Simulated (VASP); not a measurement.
# MnPt3 (Pm-3m) in VASP: a series of runs, part 2 of 3

VASP 6.6.1. The steps go on from the part before.

## Step 3: Single point, PBEsol, collinear spin, ferromagnetic start (11.86 Å³/atom)

This run uses another cell than the first one, of 11.86 Å³/atom.

Contents of INCAR:

```
SYSTEM = MnPt3
PREC = Accurate
ENCUT = 520
EDIFF = 1E-6
ISMEAR = -1
SIGMA = 0.08
LREAL = .FALSE.
LASPH = .TRUE.
NELM = 150
ALGO = Normal
ISIF = 2
LWAVE = .FALSE.
LCHARG = .TRUE.
ISPIN = 2
MAGMOM = 4 0 0 0
LORBIT = 11
LMAXMIX = 4
GGA = PS
LELF = .TRUE.
LVHAR = .TRUE.
NBANDS = 34
```

Contents of KPOINTS:

```
regular mesh
0
G
  8 8 8
  0 0 0
```

Contents of POSCAR:

```
MnPt3
1.0
    3.6204392902      0.0000000000      0.0000000000
    0.0000000000      3.6204392902      0.0000000000
    0.0000000000      0.0000000000      3.6204392902
Mn Pt
1 3
Direct
    0.0000000000      0.0000000000      0.0000000000
    0.0000000000      0.5000000000      0.5000000000
    0.5000000000      0.0000000000      0.5000000000
    0.5000000000      0.5000000000      0.0000000000
```

Potentials or basis: VASP PAW PBE potentials, release 64 (Mn_pv, Pt).

The run is started by

```console
$ cat potpaw_PBE.64/Mn_pv/POTCAR potpaw_PBE.64/Pt/POTCAR > POTCAR
$ mpirun -np 1 vasp_std > vasp.out
```

OUTCAR:

```text
SYSTEM = MnPt3
   PREC = Accurate
   ENCUT = 520
   EDIFF = 1E-6
   ISMEAR = -1
   LREAL = .FALSE.
   LASPH = .TRUE.
   NELM = 150
   ISIF = 2
   ISPIN = 2
   LORBIT = 11
   GGA = PS

 ion  position               nearest neighbor table
   1  0.000  0.000  0.000-   2 2.56   3 2.56   4 2.56   2 2.56   3 2.56   2 2.56   4 2.56   2 2.56
                             3 2.56   4 2.56   3 2.56   4 2.56
   2  0.000  0.500  0.500-   1 2.56   3 2.56   4 2.56   1 2.56   4 2.56   1 2.56   3 2.56   1 2.56
                             3 2.56   4 2.56   4 2.56   3 2.56
   3  0.500  0.000  0.500-   1 2.56   2 2.56   4 2.56   1 2.56   4 2.56   2 2.56   4 2.56   4 2.56
                             1 2.56   2 2.56   1 2.56   2 2.56
   4  0.500  0.500  0.000-   1 2.56   2 2.56   3 2.56   2 2.56   3 2.56   1 2.56   3 2.56   3 2.56
                             1 2.56   2 2.56   2 2.56   1 2.56

  LATTYP: Found a simple cubic cell.
 ALAT       =     3.6204392902

  Lattice vectors:

 A1 = (   3.6204392902,   0.0000000000,   0.0000000000)
 A2 = (   0.0000000000,   3.6204392902,   0.0000000000)
 A3 = (   0.0000000000,   0.0000000000,   3.6204392902)

Analysis of symmetry for initial positions (statically):
=====================================================================
 Subroutine PRICEL returns:
 Original cell was already a primitive cell.

 Routine SETGRP: Setting up the symmetry group for a
 simple cubic supercell.

 Subroutine GETGRP returns: Found 48 space group operations
 (whereof 48 operations were pure point group operations)
 out of a pool of 48 trial point group operations.

The static configuration has the point symmetry O_h .

Analysis of symmetry for dynamics (positions and initial velocities):
=====================================================================
 Subroutine PRICEL returns:
 Original cell was already a primitive cell.

 Routine SETGRP: Setting up the symmetry group for a
 simple cubic supercell.

 Subroutine GETGRP returns: Found 48 space group operations
 (whereof 48 operations were pure point group operations)
 out of a pool of 48 trial point group operations.

The dynamic configuration has the point symmetry O_h .

Analysis of structural, dynamic, and magnetic symmetry:
=====================================================================
 Subroutine PRICEL returns:
 Original cell was already a primitive cell.

 Routine SETGRP: Setting up the symmetry group for a
 simple cubic supercell.

 Subroutine GETGRP returns: Found 48 space group operations
 (whereof 48 operations were pure point group operations)
 out of a pool of 48 trial point group operations.

The overall configuration has the point symmetry O_h .

 Subroutine INISYM returns: Found 48 space group operations
 (whereof 48 operations are pure point group operations),
 and found     1 'primitive' translations

----------------------------------------------------------------------------------------

                                     Primitive cell

  volume of cell :      47.4552

  direct lattice vectors                    reciprocal lattice vectors
     3.620439290  0.000000000  0.000000000     0.276209576  0.000000000  0.000000000
     0.000000000  3.620439290  0.000000000     0.000000000  0.276209576  0.000000000
     0.000000000  0.000000000  3.620439290     0.000000000  0.000000000  0.276209576

  length of vectors
     3.620439290  3.620439290  3.620439290     0.276209576  0.276209576  0.276209576

  position of ions in fractional coordinates (direct lattice)
[... 86 lines left out ...]
   NSW    =      0    number of steps for IOM
   IBRION =     -1    ionic relax: 0-MD 1-quasi-New 2-CG
   NFREE  =      0    steps in history (QN), initial steepest desc. (CG)
   ISIF   =      2    stress and relaxation
   ISYM   =      2    0-nonsym 1-usesym 2-fastsym
   POTIM  = 0.5000    time-step for ionic-motion
   TEBEG  =    0.0;   TEEND  =   0.0 temperature during run
   PSTRESS=    0.0 pullay stress
   NELECT =      43.0000    total number of electrons
   NUPDOWN=      -1.0000    fix difference up-down
   EMIN   =  10.00;   EMAX   =-10.00  energy-range for DOS
   EFERMI =   0.00;   METHOD = LEGACY
   ISMEAR =    -1;   SIGMA  =   0.08  broadening in eV -4-tet -1-fermi 0-gaus
   EFERMI_NEDOS =   21; number of points for ismear=-14 and -15
   IALGO  =     38    algorithm
   IMIX   =      4    mixing-type and parameters
     AMIX     =   0.40;   BMIX     =  1.00
     AMIX_MAG =   1.60;   BMIX_MAG =  1.00
  volume/ion in A,a.u.               =      11.86        80.06
  Fermi-wavevector in a.u.,A,eV,Ry     =   1.584175  2.993656 34.145306  2.509609
  Thomas-Fermi vector in A             =   2.683833
   LORBIT       =     11    0 simple, 1 ext, 2 COOP (PROOUT), +10 PAW based schemes
   GGA     = PS    functional components
   LHFCALC =     F    Hartree Fock is set to
   AEXX    =    0.0000 exact exchange contribution
   IVDW    =     0    specifies the selected vdW correction
   LEPSILON=     F    determine dielectric tensor
   LRPA    =     F    only Hartree local field effects (RPA)
 spin polarized calculation
  energy-cutoff  :      520.00
  volume of cell :       47.46
 maximum number of plane-waves:      1328
 NGX is ok and might be reduce to    28
   NGX = 13   NGY = 13   NGZ = 13

 number of electron      42.9999969 magnetization       3.9324468

 Free energy of the ion-electron system (eV)
  ---------------------------------------------------
  ext. energy  EPLUGINS =         0.00000000
  ---------------------------------------------------
  free energy    TOTEN  =       -29.58678140 eV

  energy without entropy =      -29.52320147  energy(sigma->0) =      -29.55499144

 E-fermi :  14.7081     XC(G=0): -14.7060

 val. band max:       14.7065692728   @ k =   0.5000   0.3750   0.3750
 cond. band min:      14.7446780744   @ k =   0.5000   0.3750   0.3750
 fundamental gap:      0.0381088015
 Fermi energy:        14.7081249489

 spin component 1

 k-point     1 :       0.0000    0.0000    0.0000
  band No.  band energies     occupation
      1     -35.0350      1.00000
      2     -35.0350      1.00000
      3     -35.0350      1.00000
      4       2.3535      1.00000
      5       4.8693      1.00000
      6       5.8440      1.00000
[... 853 lines left out ...]
     32      29.1598      0.00000
     33      29.8172      0.00000

 [... further k-points ...]

 spin component 2

 k-point     1 :       0.0000    0.0000    0.0000
  band No.  band energies     occupation
      1     -31.5736      1.00000
      2     -31.5736      1.00000
      3     -31.5736      1.00000
      4       2.4979      1.00000
      5       5.0582      1.00000
      6       6.2169      1.00000
[... 853 lines left out ...]
     32      29.7760      0.00000
     33      30.1330      0.00000

 [... further k-points ...]

 [bands above 33 left out]

------------------------ aborting loop because EDIFF is reached ----------------------------------------

  FORCE on cell =-STRESS in cart. coord.  units (eV):
  Direction    XX          YY          ZZ          XY          YZ          ZX
  --------------------------------------------------------------------------------------
  -------------------------------------------------------------------------------------
  Total       25.3292613     25.3292613     25.3292613      0.0000000      0.0000000      0.0000000
  in kB      855.1637813    855.1637813    855.1637813      0.0000000      0.0000000      0.0000000
  external PRESSURE =     855.1637813 kB  Pullay stress =       0.0000000 kB

 VOLUME and BASIS-vectors are now :
 -----------------------------------------------------------------------------
  energy-cutoff  :      520.00
  volume of cell :       47.46
      direct lattice vectors                 reciprocal lattice vectors
     3.620439290  0.000000000  0.000000000     0.276209576  0.000000000  0.000000000
     0.000000000  3.620439290  0.000000000     0.000000000  0.276209576  0.000000000
     0.000000000  0.000000000  3.620439290     0.000000000  0.000000000  0.276209576

 POSITION                                       TOTAL-FORCE (eV/Angst)
 -----------------------------------------------------------------------------------
      0.00000      0.00000      0.00000         0.000000      0.000000      0.000000
      0.00000      1.81022      1.81022         0.000000      0.000000      0.000000
      1.81022      0.00000      1.81022         0.000000      0.000000      0.000000
      1.81022      1.81022      0.00000         0.000000      0.000000      0.000000
 -----------------------------------------------------------------------------------
    total drift:                                0.000000      0.000000      0.000000

  FREE ENERGIE OF THE ION-ELECTRON SYSTEM (eV)
  ---------------------------------------------------
  free  energy   TOTEN  =       -29.5867814004 eV

  energy  without entropy=      -29.5232014743  energy(sigma->0) =      -29.55499144

 total charge

# of ion       s       p       d       tot
------------------------------------------
    1        0.369   6.393   5.176  11.938
    2        0.806   0.964   8.268  10.038
    3        0.806   0.964   8.268  10.038
    4        0.806   0.964   8.268  10.038
--------------------------------------------------
tot          2.788   9.284  29.981  42.052

 magnetization (x)

# of ion       s       p       d       tot
------------------------------------------
    1        0.014   0.038   3.220   3.272
    2       -0.013  -0.028   0.214   0.172
    3       -0.013  -0.028   0.214   0.172
    4       -0.013  -0.028   0.214   0.172
--------------------------------------------------
tot         -0.026  -0.046   3.861   3.789
```

stdout:

```text
POSCAR found type information on POSCAR MnPt
 POSCAR found :  2 types and       4 ions
 scaLAPACK will be used
 -----------------------------------------------------------------------------
|                                                                             |
|                                                                             |
|     You enforced a specific xc type in the INCAR file but a different       |
|     I HOPE YOU KNOW WHAT YOU ARE DOING!                                     |
|                                                                             |
 -----------------------------------------------------------------------------

 LDA part: xc-table for (Slater+PW92), standard interpolation
 POSCAR, INCAR and KPOINTS ok, starting setup
 FFT: planning ... GRIDC
 FFT: planning ... GRID_SOFT
 FFT: planning ... GRID
 WAVECAR not read
 entering main loop
```

It took 1.7 min on 1 thread of Intel Xeon Platinum 8259CL at 2.50GHz (Skylake/Cascade Lake), shared host; peak memory 0.23 GiB.

What came out:

```
Free energy                                           : -29.5868 eV
Pressure                                              : 85.5 GPa
Net moment                                            : 3.93 μB per cell
Site moments                                          : Mn +3.27; Pt +0.17 μB
Valence electrons inside the program's atomic spheres : Mn 11.94; Pt 10.04
```

Levels at points of the mesh, in eV from the Fermi level:
Spin up:
| k point | band 19 | band 20 | band 21 | band 22 | band 23 | band 24 | band 25 | band 26 | band 27 | band 28 |
| --- | --- | --- | --- | --- | --- | --- | --- | --- | --- | --- |
| (0.00, 0.00, 0.00) | 0.13 | 0.13 | 0.18 | 0.84 | 0.84 | 0.84 | 1.47 | 1.47 | 1.47 | 10.89 |
| (0.50, 0.00, 0.00) | -2.28 | -2.28 | -2.15 | -1.19 | -1.15 | 0.13 | 0.85 | 8.72 | 8.72 | 9.12 |
| (0.50, 0.50, 0.00) | -2.56 | -2.41 | -2.25 | -1.94 | -1.94 | 1.30 | 2.12 | 2.63 | 2.63 | 12.09 |
| (0.50, 0.50, 0.50) | -1.28 | -0.27 | -0.27 | -0.27 | -0.23 | -0.23 | 0.18 | 0.18 | 0.18 | 7.13 |
Spin down:
| k point | band 16 | band 17 | band 18 | band 19 | band 20 | band 21 | band 22 | band 23 |
| --- | --- | --- | --- | --- | --- | --- | --- | --- |
| (0.00, 0.00, 0.00) | 0.35 | 1.01 | 1.01 | 1.01 | 1.72 | 1.72 | 1.72 | 2.05 |
| (0.50, 0.00, 0.00) | -2.85 | -2.85 | -2.68 | -0.99 | 0.11 | 0.11 | 0.70 | 1.02 |
| (0.50, 0.50, 0.00) | -3.59 | -3.56 | -2.45 | -2.42 | -2.10 | 0.52 | 0.52 | 0.73 |
| (0.50, 0.50, 0.50) | -1.28 | -1.08 | -1.08 | -1.08 | 0.35 | 0.35 | 0.35 | 1.84 |

Caveat: the cell stands under pressure; the PAW data sets were made with another functional, which shifts forces and pressure a little; spin-orbit coupling is left out, which moves the levels of the heavy elements.

## Step 4: Single point, PBEsol, collinear spin, ferromagnetic start (12.75 Å³/atom)

This run uses another cell than the first one, of 12.75 Å³/atom.

Contents of INCAR:

```
PREC     = Accurate       # precision mode
ENCUT    = 520            # plane-wave cutoff, eV
EDIFF    = 1E-6           # SCF threshold, eV
ISMEAR   = -1             # smearing method
SIGMA    = 0.08           # smearing width, eV
LREAL    = False          # projectors in reciprocal space
LASPH    = True           # aspherical terms in the spheres
NELM     = 150            # most SCF steps
ALGO     = Normal         # electronic algorithm
ISIF     = 2              # what is computed and relaxed
LWAVE    = False          # write WAVECAR
LCHARG   = False          # write CHGCAR
ISPIN    = 2              # spin polarisation
MAGMOM   = 4 0 0 0        # initial moments
LORBIT   = 11             # projections on sites
LMAXMIX  = 4              # l up to which the mixer works
GGA      = PS             # functional
NBANDS   = 34             # bands
```

Contents of KPOINTS:

```
regular mesh
0
Gamma
  8 8 8
```

Contents of POSCAR:

```
MnPt3
1.0
    3.7087773111      0.0000000000      0.0000000000
    0.0000000000      3.7087773111      0.0000000000
    0.0000000000      0.0000000000      3.7087773111
Mn Pt
1 3
Direct
    0.0000000000      0.0000000000      0.0000000000
    0.0000000000      0.5000000000      0.5000000000
    0.5000000000      0.0000000000      0.5000000000
    0.5000000000      0.5000000000      0.0000000000
```

Potentials or basis: VASP PAW PBE potentials, release 64 (Mn_pv, Pt).

The run is started by

```console
$ cat potpaw_PBE.64/Mn_pv/POTCAR potpaw_PBE.64/Pt/POTCAR > POTCAR
$ mpirun -np 1 vasp_std > vasp.out
```

OUTCAR:

```text
PREC = Accurate
   ENCUT = 520
   EDIFF = 1E-6
   ISMEAR = -1
   LREAL = False
   LASPH = True
   NELM = 150
   ISIF = 2
   ISPIN = 2
   LORBIT = 11
   GGA = PS

 ion  position               nearest neighbor table
   1  0.000  0.000  0.000-   2 2.62   3 2.62   4 2.62   2 2.62   3 2.62   2 2.62   4 2.62   2 2.62
                             3 2.62   4 2.62   3 2.62   4 2.62
   2  0.000  0.500  0.500-   1 2.62   3 2.62   4 2.62   1 2.62   4 2.62   1 2.62   3 2.62   1 2.62
                             3 2.62   4 2.62   4 2.62   3 2.62
   3  0.500  0.000  0.500-   1 2.62   2 2.62   4 2.62   1 2.62   4 2.62   2 2.62   4 2.62   4 2.62
                             1 2.62   2 2.62   1 2.62   2 2.62
   4  0.500  0.500  0.000-   1 2.62   2 2.62   3 2.62   2 2.62   3 2.62   1 2.62   3 2.62   3 2.62
                             1 2.62   2 2.62   2 2.62   1 2.62

  LATTYP: Found a simple cubic cell.
 ALAT       =     3.7087773111

  Lattice vectors:

 A1 = (   3.7087773111,   0.0000000000,   0.0000000000)
 A2 = (   0.0000000000,   3.7087773111,   0.0000000000)
[... 1942 lines left out ...]
  Direction    XX          YY          ZZ          XY          YZ          ZX
  --------------------------------------------------------------------------------------
  -------------------------------------------------------------------------------------
  Total       14.5014688     14.5014688     14.5014688      0.0000000      0.0000000     -0.0000000
  in kB      455.4390883    455.4390883    455.4390883      0.0000000      0.0000000     -0.0000000
  external PRESSURE =     455.4390883 kB  Pullay stress =       0.0000000 kB

 VOLUME and BASIS-vectors are now :
 -----------------------------------------------------------------------------
  energy-cutoff  :      520.00
  volume of cell :       51.01
      direct lattice vectors                 reciprocal lattice vectors
     3.708777311  0.000000000  0.000000000     0.269630640  0.000000000  0.000000000
     0.000000000  3.708777311  0.000000000     0.000000000  0.269630640  0.000000000
     0.000000000  0.000000000  3.708777311     0.000000000  0.000000000  0.269630640

 POSITION                                       TOTAL-FORCE (eV/Angst)
 -----------------------------------------------------------------------------------
      0.00000      0.00000      0.00000         0.000000      0.000000      0.000000
      0.00000      1.85439      1.85439         0.000000      0.000000      0.000000
      1.85439      0.00000      1.85439         0.000000      0.000000      0.000000
      1.85439      1.85439      0.00000         0.000000      0.000000      0.000000
 -----------------------------------------------------------------------------------
    total drift:                               -0.000000      0.000000      0.000000

  FREE ENERGIE OF THE ION-ELECTRON SYSTEM (eV)
  ---------------------------------------------------
  free  energy   TOTEN  =       -31.0169143208 eV

  energy  without entropy=      -30.9568191442  energy(sigma->0) =      -30.98686673

 total charge

# of ion       s       p       d       tot
------------------------------------------
    1        0.342   6.340   5.084  11.765
    2        0.756   0.842   8.174   9.773
    3        0.756   0.842   8.174   9.773
    4        0.756   0.842   8.174   9.773
--------------------------------------------------
tot          2.610   8.867  29.606  41.083

 magnetization (x)

# of ion       s       p       d       tot
------------------------------------------
    1        0.015   0.036   3.398   3.449
    2       -0.015  -0.029   0.203   0.158
    3       -0.015  -0.029   0.203   0.158
    4       -0.015  -0.029   0.203   0.158
--------------------------------------------------
tot         -0.030  -0.051   4.006   3.924
```

stdout:

```text
POSCAR found type information on POSCAR MnPt
 POSCAR found :  2 types and       4 ions
 scaLAPACK will be used
 -----------------------------------------------------------------------------
|                                                                             |
|                                                                             |
|     You enforced a specific xc type in the INCAR file but a different       |
|     I HOPE YOU KNOW WHAT YOU ARE DOING!                                     |
|                                                                             |
 -----------------------------------------------------------------------------

 LDA part: xc-table for (Slater+PW92), standard interpolation
 POSCAR, INCAR and KPOINTS ok, starting setup
 FFT: planning ... GRIDC
 FFT: planning ... GRID_SOFT
 FFT: planning ... GRID
 WAVECAR not read
 entering main loop
```

It took 96 s on 1 thread of Intel Xeon Platinum 8259CL at 2.50GHz (Skylake/Cascade Lake), shared host; peak memory 0.23 GiB.

Results:

| Property | Result |
| --- | --- |
| Free energy | -31.0169 eV |
| Pressure | 45.5 GPa |
| Net moment | 4.07 μB per cell |
| Site moments | Mn +3.45; Pt +0.16 μB |
| Valence electrons inside the program's atomic spheres | Mn 11.77; Pt 9.77 |

Levels at points of the mesh, in eV from the Fermi level:
Spin up:
```tsv
k point	band 19	band 20	band 21	band 22	band 23	band 24	band 25	band 26	band 27	band 28
(0.00, 0.00, 0.00)	0.03	0.03	0.16	0.75	0.75	0.75	1.54	1.54	1.54	10.00
(0.50, 0.00, 0.00)	-2.12	-2.12	-2.00	-1.16	-1.00	0.02	0.75	8.31	8.31	8.61
(0.50, 0.50, 0.00)	-2.26	-2.25	-1.99	-1.81	-1.81	1.09	1.92	2.39	2.39	11.60
(0.50, 0.50, 0.50)	-0.98	-0.32	-0.32	-0.32	-0.27	-0.27	0.16	0.16	0.16	6.47
```
Spin down:
| k point | band 17 | band 18 | band 19 | band 20 | band 21 | band 22 |
| --- | --- | --- | --- | --- | --- | --- |
| (0.00, 0.00, 0.00) | 0.91 | 0.91 | 0.91 | 1.78 | 1.78 | 1.78 |
| (0.50, 0.00, 0.00) | -2.51 | -2.35 | -0.86 | 0.43 | 0.43 | 0.91 |
| (0.50, 0.50, 0.00) | -3.13 | -2.11 | -1.99 | -1.85 | 0.81 | 0.81 |
| (0.50, 0.50, 0.50) | -0.83 | -0.83 | -0.83 | 0.32 | 0.32 | 0.32 |

Caveat: the cell stands under pressure; the PAW data sets were made with another functional, which shifts forces and pressure a little; spin-orbit coupling is left out, which moves the levels of the heavy elements.

[end of part 2 of 3]
